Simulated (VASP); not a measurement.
# TiHgO3 (R-3c) in VASP: single point with r2SCAN

Aim: the single point of TiHgO3 with r2SCAN.

All numbers are computed with VASP 6.6.1; they aren't measurements. Logs are shortened: lines on timing, memory, paths and dates and some standing lists are left out, and cuts for length are marked.

## (1) The cell of the first run

The structure is trigonal, space group R-3c (No. 167). The conventional cell has a = 5.385 Å, b = 5.385 Å, c = 13.641 Å, α = 90.00°, β = 90.00°, γ = 120.00°. Within 2.6 Å of O (site symmetry 2) lie 2 Ti at 1.98 Å and 1 Hg at 2.24 Å. Ti (site symmetry -3) has 6 O at 1.98 Å within 2.6 Å. Hg (site symmetry 32) has 9 O at 2.24 to 2.79 Å within 3.0 Å.

## (2) Single point, r2SCAN, collinear spin, zero start

Input file POSCAR:

```
TiHgO3
1.0
    2.6924940990      1.5545105225      4.5470930072
   -2.6924940990      1.5545105225      4.5470930072
    0.0000000000     -3.1090260561      4.5470912940
O Ti Hg
6 2 2
Direct
    0.6666197130      0.8333802870      0.2500000000
    0.2500000000      0.6666197130      0.8333802870
    0.8333802870      0.2500000000      0.6666197130
    0.7500000000      0.3333802870      0.1666197130
    0.3333802870      0.1666197130      0.7500000000
    0.1666197130      0.7500000000      0.3333802870
    0.0000000000      0.0000000000      0.0000000000
    0.5000000000      0.5000000000      0.5000000000
    0.2500000000      0.2500000000      0.2500000000
    0.7500000000      0.7500000000      0.7500000000
```

Input file INCAR.step1:

```
SYSTEM = TiHgO3
PREC = Accurate
ENCUT = 520
ISMEAR = 0
SIGMA = 0.0377
LREAL = .False.
LASPH = .True.
NELM = 150
ISPIN = 2
MAGMOM = 0 0 0 0 0 0 0 0 0 0
LMAXMIX = 4
NBANDS = 57
GGA = PE
ALGO = Normal
EDIFF = 1E-4
LWAVE = .True.
LCHARG = .False.
```

Input file INCAR.step2:

```
SYSTEM = TiHgO3
PREC = Accurate
ENCUT = 520
EDIFF = 1E-6
ISMEAR = 0
SIGMA = 0.0377
LREAL = .False.
LASPH = .True.
NELM = 150
ALGO = Normal
ISIF = 2
LWAVE = .False.
LCHARG = .False.
ISPIN = 2
MAGMOM = 0 0 0 0 0 0 0 0 0 0
LORBIT = 11
LMAXMIX = 4
METAGGA = R2SCAN
LMIXTAU = .True.
NBANDS = 57
ISTART = 1
```

Input file KPOINTS:

```
Automatic mesh
0
Gamma
  4 4 4
  0 0 0
```

Potentials or basis: VASP PAW PBE potentials, release 64 (O, Ti_sv, Hg).

Run with:

```bash
$ cat potpaw_PBE.64/O/POTCAR potpaw_PBE.64/Ti_sv/POTCAR potpaw_PBE.64/Hg/POTCAR > POTCAR
$ cp INCAR.step1 INCAR
$ mpirun -np 1 vasp_std > vasp.out
$ cp INCAR.step2 INCAR
$ mpirun -np 1 vasp_std > vasp.out
```

OUTCAR:

```text
SYSTEM = TiHgO3
   PREC = Accurate
   ENCUT = 520
   EDIFF = 1E-6
   ISMEAR = 0
   LREAL = .False.
   LASPH = .True.
   NELM = 150
   ISIF = 2
   ISPIN = 2
   LORBIT = 11
   METAGGA = R2SCAN
   ISTART = 1

 ion  position               nearest neighbor table
   1  0.667  0.833  0.250-   7 1.98   8 1.98   9 2.24  10 2.79  10 2.79
   2  0.250  0.667  0.833-   7 1.98   8 1.98   9 2.24  10 2.79  10 2.79
   3  0.833  0.250  0.667-   8 1.98   7 1.98   9 2.24  10 2.79  10 2.79
   4  0.750  0.333  0.167-   7 1.98   8 1.98  10 2.24   9 2.79   9 2.79
   5  0.333  0.167  0.750-   7 1.98   8 1.98  10 2.24   9 2.79   9 2.79
   6  0.167  0.750  0.333-   8 1.98   7 1.98  10 2.24   9 2.79   9 2.79
   7  0.000  0.000  0.000-   2 1.98   4 1.98   3 1.98   6 1.98   5 1.98   1 1.98  10 3.31  10 3.31
                             9 3.31   9 3.31  10 3.31   9 3.31
   8  0.500  0.500  0.500-   3 1.98   6 1.98   4 1.98   2 1.98   5 1.98   1 1.98   9 3.31   9 3.31
                            10 3.31  10 3.31   9 3.31  10 3.31
   9  0.250  0.250  0.250-   1 2.24   2 2.24   3 2.24   5 2.79   5 2.79   6 2.79   4 2.79   6 2.79
                             4 2.79   7 3.31   8 3.31   7 3.31   8 3.31   7 3.31   8 3.31  10 3.85
  10  0.750  0.750  0.750-   5 2.24   4 2.24   6 2.24   1 2.79   1 2.79   2 2.79   3 2.79   3 2.79
                             2 2.79   8 3.31   7 3.31   8 3.31   7 3.31   8 3.31   7 3.31   9 3.85

  LATTYP: Found a trigonal (rhomboedric) cell.
 ALAT       =     5.5083647532
 COS(alpha) =     0.5221472005

  Lattice vectors:

 A1 = (   2.6924940990,   1.5545105225,   4.5470930072)
 A2 = (  -2.6924940990,   1.5545105225,   4.5470930072)
 A3 = (   0.0000000000,  -3.1090260561,   4.5470912940)

Analysis of symmetry for initial positions (statically):
=====================================================================
 Subroutine PRICEL returns:
 Original cell was already a primitive cell.

 Routine SETGRP: Setting up the symmetry group for a
 trigonal (rhombohedral) supercell.

 Subroutine GETGRP returns: Found 12 space group operations
 (whereof  6 operations were pure point group operations)
 out of a pool of 12 trial point group operations.

The static configuration has the point symmetry S_6 .
 The point group associated with its full space group is D_3d.

Analysis of symmetry for dynamics (positions and initial velocities):
=====================================================================
 Subroutine PRICEL returns:
 Original cell was already a primitive cell.

 Routine SETGRP: Setting up the symmetry group for a
 trigonal (rhombohedral) supercell.

 Subroutine GETGRP returns: Found 12 space group operations
 (whereof  6 operations were pure point group operations)
 out of a pool of 12 trial point group operations.

The dynamic configuration has the point symmetry S_6 .
 The point group associated with its full space group is D_3d.

Analysis of structural, dynamic, and magnetic symmetry:
=====================================================================
 Subroutine PRICEL returns:
 Original cell was already a primitive cell.

 Routine SETGRP: Setting up the symmetry group for a
 trigonal (rhombohedral) supercell.

 Subroutine GETGRP returns: Found 12 space group operations
 (whereof  6 operations were pure point group operations)
 out of a pool of 12 trial point group operations.

The overall configuration has the point symmetry S_6 .
 The point group associated with its full space group is D_3d.

 Subroutine INISYM returns: Found 12 space group operations
 (whereof  6 operations are pure point group operations),
 and found     1 'primitive' translations

----------------------------------------------------------------------------------------

                                     Primitive cell

  volume of cell :     114.1915

  direct lattice vectors                    reciprocal lattice vectors
     2.692494099  1.554510522  4.547093007     0.185701428  0.107214743  0.073306958
    -2.692494099  1.554510522  4.547093007    -0.185701428  0.107214743  0.073306958
     0.000000000 -3.109026056  4.547091294     0.000000000 -0.214429566  0.073306839

  length of vectors
     5.508364753  5.508364753  5.508364753     0.226614059  0.226614059  0.226614059

  position of ions in fractional coordinates (direct lattice)
     0.666619713  0.833380287  0.250000000
     0.250000000  0.666619713  0.833380287
     0.833380287  0.250000000  0.666619713
     0.750000000  0.333380287  0.166619713
     0.333380287  0.166619713  0.750000000
     0.166619713  0.750000000  0.333380287
     0.000000000  0.000000000  0.000000000
     0.500000000  0.500000000  0.500000000
     0.250000000  0.250000000  0.250000000
     0.750000000  0.750000000  0.750000000

  ion indices of the primitive-cell ions
   primitive index   ion index
                 1           1
                 2           2
[... 39 lines left out ...]
  0.500000 -0.000000  0.000000      3.000000
  0.250000  0.250000  0.000000      6.000000
  0.500000  0.250000  0.000000     12.000000
 -0.250000  0.250000  0.000000      6.000000
  0.500000  0.500000  0.000000      3.000000
  0.250000  0.250000  0.250000      2.000000
  0.500000  0.250000  0.250000      6.000000
 -0.250000  0.250000  0.250000      6.000000
  0.500000  0.500000  0.250000      6.000000
 -0.250000  0.500000  0.250000      6.000000
  0.500000  0.500000  0.500000      1.000000
   k-points           NKPTS =     13   k-points in BZ     NKDIM =     13   number of bands    NBANDS=     57
   number of dos      NEDOS =    301   number of ions     NIONS =     10
   total plane-waves  NPLWV =  74088
   dimension x,y,z NGX =    42 NGY =   42 NGZ =   42
   dimension x,y,z NGXF=    84 NGYF=   84 NGZF=   84
   ions per type =               6   2   2
   NGX,Y,Z   is equivalent  to a cutoff of  12.68, 12.68, 12.68 a.u.
   NGXF,Y,Z  is equivalent  to a cutoff of  25.35, 25.35, 25.35 a.u.
 SYSTEM =  TiHgO3
   PREC   = accura    normal or accurate (medium, high low for compatibility)
   ISTART =      1    job   : 0-new  1-cont  2-samecut
   ICHARG =      0    charge: 1-file 2-atom 10-const
   ISPIN  =      2    spin polarized calculation?
   LNONCOLLINEAR =      F non collinear calculations
   LSORBIT =      F    spin-orbit coupling
   LASPH  =      T    aspherical Exc in radial PAW
   ENCUT  =  520.0 eV  38.22 Ry    6.18 a.u.  10.24 10.24 10.24*2*pi/ulx,y,z
   NELM   =    150;   NELMIN=  2; NELMDL=  0     # of ELM steps
   EDIFF  = 0.1E-05   stopping-criterion for ELM
   LREAL  =      F    real-space projection
   EDIFFG = 0.1E-04   stopping-criterion for IOM
   NSW    =      0    number of steps for IOM
   IBRION =     -1    ionic relax: 0-MD 1-quasi-New 2-CG
   NFREE  =      0    steps in history (QN), initial steepest desc. (CG)
   ISIF   =      2    stress and relaxation
   ISYM   =      2    0-nonsym 1-usesym 2-fastsym
   POTIM  = 0.5000    time-step for ionic-motion
   TEBEG  =    0.0;   TEEND  =   0.0 temperature during run
   PSTRESS=    0.0 pullay stress
   NELECT =      84.0000    total number of electrons
   NUPDOWN=      -1.0000    fix difference up-down
   EMIN   =  10.00;   EMAX   =-10.00  energy-range for DOS
   EFERMI =   0.00;   METHOD = LEGACY
   ISMEAR =     0;   SIGMA  =   0.04  broadening in eV -4-tet -1-fermi 0-gaus
   EFERMI_NEDOS =   21; number of points for ismear=-14 and -15
   IALGO  =     38    algorithm
   IMIX   =      4    mixing-type and parameters
     AMIX     =   0.40;   BMIX     =  1.00
     AMIX_MAG =   1.60;   BMIX_MAG =  1.00
  volume/ion in A,a.u.               =      11.42        77.06
  Fermi-wavevector in a.u.,A,eV,Ry     =   1.477826  2.792686 29.714709  2.183969
  Thomas-Fermi vector in A             =   2.592182
   LORBIT       =     11    0 simple, 1 ext, 2 COOP (PROOUT), +10 PAW based schemes
   METAGGA = R2SCAN    functional components
   LHFCALC =     F    Hartree Fock is set to
   AEXX    =    0.0000 exact exchange contribution
   IVDW    =     0    specifies the selected vdW correction
   LEPSILON=     F    determine dielectric tensor
   LRPA    =     F    only Hartree local field effects (RPA)
 spin polarized calculation
 Gauss-broadening in eV      SIGMA  =   0.04
  energy-cutoff  :      520.00
  volume of cell :      114.19
 maximum number of plane-waves:      3095
 NGX is ok and might be reduce to    42
   NGX = 21   NGY = 21   NGZ = 21

 number of electron      83.9999978 magnetization      -0.0000000

 number of electron      83.9999978 magnetization       0.0000000

 Free energy of the ion-electron system (eV)
  ---------------------------------------------------
  ext. energy  EPLUGINS =         0.00000000
  ---------------------------------------------------
  free energy    TOTEN  =      -181.32414460 eV

  energy without entropy =     -181.32414460  energy(sigma->0) =     -181.32414460

 E-fermi :   3.9941     XC(G=0): -12.4821

 val. band max:        3.6103921673   @ k =   0.0000   0.0000   0.0000
 cond. band min:       5.4347419269   @ k =   0.0000   0.0000   0.0000
 fundamental gap:      1.8243497595
 Fermi energy:         3.9940767618

 spin component 1

 k-point     1 :       0.0000    0.0000    0.0000
  band No.  band energies     occupation
      1     -55.4869      1.00000
      2     -55.4813      1.00000
      3     -30.7243      1.00000
      4     -30.7243      1.00000
      5     -30.6910      1.00000
      6     -30.6553      1.00000
[... 730 lines left out ...]
     53       9.7639      0.00000
     54       9.7639      0.00000
 Fermi energy:         3.9940767618

 spin component 2

 k-point     1 :       0.0000    0.0000    0.0000
  band No.  band energies     occupation
      1     -55.4869      1.00000
      2     -55.4813      1.00000
      3     -30.7243      1.00000
      4     -30.7243      1.00000
      5     -30.6910      1.00000
      6     -30.6553      1.00000
[... 730 lines left out ...]
     53       9.7639      0.00000
     54       9.7639      0.00000
 [bands above 54 left out]

------------------------ aborting loop because EDIFF is reached ----------------------------------------

  FORCE on cell =-STRESS in cart. coord.  units (eV):
  Direction    XX          YY          ZZ          XY          YZ          ZX
  --------------------------------------------------------------------------------------
  -------------------------------------------------------------------------------------
  Total        1.2566386      1.2566386      0.8605878     -0.0000000      0.0000001      0.0000000
  in kB       17.6314104     17.6314104     12.0745740     -0.0000000      0.0000020      0.0000000
  external PRESSURE =      15.7791316 kB  Pullay stress =       0.0000000 kB

 VOLUME and BASIS-vectors are now :
 -----------------------------------------------------------------------------
  energy-cutoff  :      520.00
  volume of cell :      114.19
      direct lattice vectors                 reciprocal lattice vectors
     2.692494099  1.554510522  4.547093007     0.185701428  0.107214743  0.073306958
    -2.692494099  1.554510522  4.547093007    -0.185701428  0.107214743  0.073306958
     0.000000000 -3.109026056  4.547091294     0.000000000 -0.214429566  0.073306839

 POSITION                                       TOTAL-FORCE (eV/Angst)
 -----------------------------------------------------------------------------------
     -0.44900      1.55451      7.95741         0.053296     -0.000000      0.000000
     -1.12175     -1.16611      7.95741        -0.026648      0.046155      0.000000
      1.57075     -0.38841      7.95741        -0.026648     -0.046155     -0.000000
      1.12175      1.16610      5.68387         0.026648     -0.046155     -0.000000
      0.44900     -1.55451      5.68386        -0.053296      0.000000     -0.000000
     -1.57075      0.38841      5.68387         0.026648      0.046155      0.000000
      0.00000      0.00000      0.00000        -0.000000      0.000000      0.000000
      0.00000     -0.00000      6.82064        -0.000000      0.000000      0.000000
      0.00000     -0.00000      3.41032        -0.000000     -0.000000      0.000000
      0.00000     -0.00000     10.23096        -0.000000     -0.000000      0.000000
 -----------------------------------------------------------------------------------
    total drift:                                0.000000      0.000000      0.000000

  FREE ENERGIE OF THE ION-ELECTRON SYSTEM (eV)
  ---------------------------------------------------
  free  energy   TOTEN  =      -181.3241445958 eV

  energy  without entropy=     -181.3241445958  energy(sigma->0) =     -181.32414460

 total charge

# of ion       s       p       d       tot
------------------------------------------
    1        1.577   3.470   0.000   5.047
    2        1.577   3.470   0.000   5.047
    3        1.577   3.470   0.000   5.047
    4        1.577   3.470   0.000   5.047
    5        1.577   3.470   0.000   5.047
    6        1.577   3.470   0.000   5.047
    7        2.214   6.286   1.618  10.118
    8        2.214   6.286   1.618  10.118
    9        0.493   0.297   9.530  10.319
   10        0.493   0.297   9.530  10.319
--------------------------------------------------
tot         14.878  33.983  22.295  71.156

 magnetization (x)

# of ion       s       p       d       tot
------------------------------------------
    1        0.000  -0.000   0.000  -0.000
    2        0.000  -0.000   0.000  -0.000
    3        0.000  -0.000   0.000  -0.000
    4        0.000  -0.000   0.000  -0.000
    5        0.000  -0.000   0.000  -0.000
    6        0.000  -0.000   0.000  -0.000
    7       -0.000  -0.000   0.000   0.000
    8       -0.000  -0.000   0.000   0.000
    9        0.000   0.000  -0.000  -0.000
   10        0.000   0.000  -0.000  -0.000
--------------------------------------------------
tot         -0.000  -0.000   0.000  -0.000
```

Wall time 29 min (1 thread of Oxide Virtual Turin-like, shared host); peak memory 0.38 GiB.

What came out:

- Free energy: -181.3241 eV
- Pressure: 1.6 GPa
- Largest force: 0.053 eV/Å
- Band gap on the k mesh: 1.82 eV
- Net moment: 0.00 μB per cell
- Valence electrons inside the program's atomic spheres: O 5.05; Ti 10.12; Hg 10.32

Forces on the atoms (eV/Å):
```
O    0.053  0.000  0.000
O   -0.027  0.046  0.000
O   -0.027 -0.046  0.000
O    0.027 -0.046  0.000
O   -0.053  0.000  0.000
O    0.027  0.046  0.000
Ti   0.000  0.000  0.000
Ti   0.000  0.000  0.000
Hg   0.000  0.000  0.000
Hg   0.000  0.000  0.000
```

Caveat: the PAW data sets were made with another functional, which shifts forces and pressure a little; spin-orbit coupling is left out, which moves the levels of the heavy elements. r2SCAN opens gaps a little over a GGA but as a rule still falls short of measured ones.
